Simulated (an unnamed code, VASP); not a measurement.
# Sn: VASP beside the unnamed code, part 3 of 3

One calculation is typed for both programs; each brings its own data sets. How far apart do they land? The cell is taken from a series of runs on this material, whose earlier steps may have relaxed, scaled, displaced or heated it; both programs get it as it stands.

VASP 6.6.1 and the unnamed code.

So far: Set-up; the unnamed code: zone-centre phonons, PBEsol; VASP: zone-centre phonons, PBEsol.

### 3. VASP: zone-centre phonons, PBEsol (continued)

Level of this step: PBEsol; plane waves and PAW (Sn_d) (VASP).

Numbers of over 12 decimals in the logs are rounded to 6 here.

Parts of OUTCAR (step 3):

```text
ion  position               nearest neighbor table
   1  0.500  0.500  0.500-   2 2.83   2 2.83   2 2.83   2 2.84
   2  0.750  0.750  0.750-   1 2.83   1 2.83   1 2.83   1 2.84

  LATTYP: Found a body centered tetragonal cell.
 ALAT       =     4.6086171974
 C/A-ratio  =     1.4331256996

 Subroutine GETGRP returns: Found  4 space group operations
 (whereof  2 operations were pure point group operations)

The static configuration has the point symmetry C_1h.
 The point group associated with its full space group is C_2h.

   k-points           NKPTS =   1728   k-points in BZ     NKDIM =   1728   number of bands    NBANDS=     20

   dimension x,y,z NGX =    36 NGY =   36 NGZ =   36
   dimension x,y,z NGXF=    72 NGYF=   72 NGZF=   72

   ENCUT  =  500.0 eV  36.75 Ry    6.06 a.u.   8.46  8.46  8.40*2*pi/ulx,y,z

   NELECT =      28.0000    total number of electrons

 k-points in reciprocal lattice and weights: Points of the shifted mesh
   0.04166667  0.04166667  0.04166667       0.001
   0.04166667  0.04166667  0.12500000       0.001
   0.04166667  0.04166667  0.20833333       0.001
   0.04166667  0.04166667  0.29166667       0.001
   0.04166667  0.04166667  0.37500000       0.001
   0.04166667  0.04166667  0.45833333       0.001
   0.04166667  0.04166667  0.54166667       0.001
   0.04166667  0.04166667  0.62500000       0.001
   0.04166667  0.04166667  0.70833333       0.001
[...]
0.95833333  0.95833333  0.87500000       0.001
   0.95833333  0.95833333  0.95833333       0.001

 average (electrostatic) potential at core
       1-101.5598       2-101.5598

  Total       -0.0297155     -0.0297155     -0.2109265     -0.0107636     -0.0210978     -0.0210979
  in kB       -0.6787770     -0.6787770     -4.8180974     -0.2458679     -0.4819277     -0.4819295
  external PRESSURE =      -2.0585504 kB  Pullay stress =       0.0000000 kB

  energy-cutoff  :      500.00
  volume of cell :       70.14
      direct lattice vectors                 reciprocal lattice vectors
     0.000000000  3.258784472  3.302363873    -0.153431442  0.153431442  0.151406695
     3.258784472  0.000000000  3.302363873     0.153431442 -0.153431442  0.151406695
     3.258784472  3.258784472  0.000000000     0.153431442  0.153431442 -0.151406695

 POSITION                                       TOTAL-FORCE (eV/Angst)
 -----------------------------------------------------------------------------------
      3.25825      3.25825      3.30230        -0.000070     -0.000070     -0.000925
      4.88871      4.88871      4.95361         0.000070      0.000070      0.000925
 -----------------------------------------------------------------------------------
    total drift:                               -0.000000     -0.000000      0.000000

 Eigenvectors and eigenvalues of the dynamical matrix
 ----------------------------------------------------

   1 f  =    5.604272 THz    35.212678 2PiTHz  186.938384 cm-1    23.177395 meV
             X         Y         Z           dx          dy          dz
      3.258249  3.258249  3.302305     0.398602    0.398602    0.426888
      4.888713  4.888713  4.953605    -0.398602   -0.398602   -0.426888

   2 f  =    5.476438 THz    34.409473 2PiTHz  182.674299 cm-1    22.648716 meV
             X         Y         Z           dx          dy          dz
      3.258249  3.258249  3.302305    -0.500000    0.500000   -0.000000
      4.888713  4.888713  4.953605     0.500000   -0.500000   -0.000000

   3 f  =    5.313264 THz    33.384222 2PiTHz  177.231411 cm-1    21.973884 meV
             X         Y         Z           dx          dy          dz
      3.258249  3.258249  3.302305     0.301856    0.301856   -0.563708
      4.888713  4.888713  4.953605    -0.301856   -0.301856    0.563708

   4 f  =    0.000000 THz     0.000000 2PiTHz    0.000001 cm-1     0.000000 meV
             X         Y         Z           dx          dy          dz
      3.258249  3.258249  3.302305    -0.301852   -0.639431    0.003687
      4.888713  4.888713  4.953605    -0.301852   -0.639431    0.003687

   5 f/i=    0.000000 THz     0.000000 2PiTHz    0.000002 cm-1     0.000000 meV
             X         Y         Z           dx          dy          dz
      3.258249  3.258249  3.302305     0.639437   -0.301861   -0.001083
      4.888713  4.888713  4.953605     0.639437   -0.301861   -0.001083

   6 f/i=    0.000000 THz     0.000001 2PiTHz    0.000003 cm-1     0.000000 meV
             X         Y         Z           dx          dy          dz
      3.258249  3.258249  3.302305    -0.002554   -0.002872   -0.707096
      4.888713  4.888713  4.953605    -0.002554   -0.002872   -0.707096

 ELASTIC MODULI CONTR FROM IONIC RELAXATION (kBar)
 Direction    XX          YY          ZZ          XY          YZ          ZX
 --------------------------------------------------------------------------------
 XX          -0.6952     -0.5978      1.3052     10.3583     -7.6747     -0.0480
 YY          -0.5978     -0.6952      1.3052     11.3359     -3.6473     -5.0477
 ZZ           1.3052      1.3052     -2.7485    -19.8325     14.5674      8.0767
 XY          10.3583     11.3359    -19.8325   -224.3574     17.7955     14.6260
 YZ          -7.6747     -3.6473     14.5674     17.7955   -219.4806      0.1757
 ZX          -0.0480     -5.0477      8.0767     14.6260      0.1757   -214.0286
 --------------------------------------------------------------------------------
```

### 4. Comparison

Known differences besides the potentials themselves: the cutoff is 420 eV in the unnamed code and 500 eV in VASP; the unnamed code makes its cores anew for this functional, VASP keeps those of its PBE data sets. Total energies have different zeros and are not compared.

The two programs side by side:

```tsv
quantity	unnamed code	VASP	difference
optical mode 1 (cm⁻¹)	176.6	177.2	-0.36 %
optical mode 2 (cm⁻¹)	182.5	182.7	-0.08 %
optical mode 3 (cm⁻¹)	187.1	186.9	+0.06 %
```

Modes are paired by rising frequency, not by their patterns, so a pair may set unlike modes beside each other; they are those without the splitting of longitudinal modes.

### 5. Outcome

| Quantity | Value |
| --- | --- |
| r.m.s. difference of the optical zone-centre modes, each program's sorted by frequency (zone-centre phonons, PBEsol) | 0.38 cm⁻¹ |

The r.m.s. difference of the optical zone-centre modes, each program's sorted by frequency is 0.38 cm⁻¹ (zone-centre phonons, PBEsol). How closely two codes agree says nothing of how well the functional describes the real material.

Measured cost of the runs behind these results (DFPT phonons, PBEsol, Sn, 2 atoms, k-mesh 12×12×12), on shared hosts:

| program | cutoff | hardware | wall time |
| --- | --- | --- | --- |
| VASP | 500 eV | 2 MPI ranks of Intel Xeon Platinum 8481C at 2.70GHz (Sapphire Rapids) | not given |
| unnamed code | 420 eV | 4 threads of Arm Neoverse V2 | 58 s |

[Lines on the potential files, build, host, timing and source positions are cut from VASP's logs without a mark.]

[Logs are printed without paths, hosts, clocks, repeated set-up lines and the standing remarks that a program may print on its own settings, such as how far it seeks lower states.]

[Hosts, paths, dates, database ids (printed as entryN), source tags and the programs' standing remarks are cut or masked in the printed files.]

[VASP runs that did not converge can be left out without a line of their own.]
